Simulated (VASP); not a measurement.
Input of a VASP 6.6.1 run:

Contents of POSCAR:

```
BeSe
1.0
   -0.0237163334      2.5828821539      2.5828821539
    2.5828821539     -0.0237163334      2.5828821539
    2.5828821539      2.5828821539     -0.0237163334
Be Se
1 1
Direct
    0.0004389559      0.0004389559      0.0004389559
    0.7495610441      0.7495610441      0.7495610441
```

INCAR.step1

```
SYSTEM = BeSe
  PREC = Accurate
  ENCUT = 660
  ISMEAR = 0
  SIGMA = 0.02
  LREAL = .FALSE.
  LASPH = .TRUE.
  NELM = 120
  NBANDS = 11
  GGA = PE
  ALGO = Normal
  EDIFF = 1E-5
  LWAVE = .TRUE.
  LCHARG = .FALSE.
  GGA_COMPAT = .FALSE.
```

INCAR.step2

```
SYSTEM = BeSe
  PREC = Accurate
  ENCUT = 660
  EDIFF = 1E-6
  ISMEAR = 0
  SIGMA = 0.02
  LREAL = .FALSE.
  LASPH = .TRUE.
  NELM = 120
  ALGO = Normal
  ISIF = 2
  LWAVE = .FALSE.
  LCHARG = .FALSE.
  METAGGA = R2SCAN
  LMIXTAU = .TRUE.
  NBANDS = 11
  ISTART = 1
  GGA_COMPAT = .FALSE.
```

The input KPOINTS:

```
regular mesh
0
G
  6 6 6
  0 0 0
```

Potentials or basis: VASP PAW PBE potentials, release 64 (Be, Se).

Launch:

```sh
$ cat potpaw_PBE.64/Be/POTCAR potpaw_PBE.64/Se/POTCAR > POTCAR
$ cp INCAR.step1 INCAR
$ mpirun -np 1 vasp_std > vasp.out
$ cp INCAR.step2 INCAR
$ mpirun -np 1 vasp_std > vasp.out
```

Q: What does it give for the pressure?

A: -0.9 GPa.

Q: What does it give for the band gap on the k mesh?

A: 3.09 eV, indirect (least direct gap 4.83 eV).

Stress tensor (GPa, compression positive):
```
-0.91  0.63  0.63
 0.63 -0.91  0.63
 0.63  0.63 -0.91
```

Caveat: the cell differs from its parent crystal (biaxial strain +0.01, free axes at [-0.00378]); the PAW data sets were made with another functional, which shifts forces and pressure a little. A k mesh can miss the band edges.

The r2SCAN single point behind this (2 atoms in its input) took 23 s on one MPI rank of Intel Xeon 6975P-C (Granite Rapids). The host was shared with other jobs, which can slow a run.
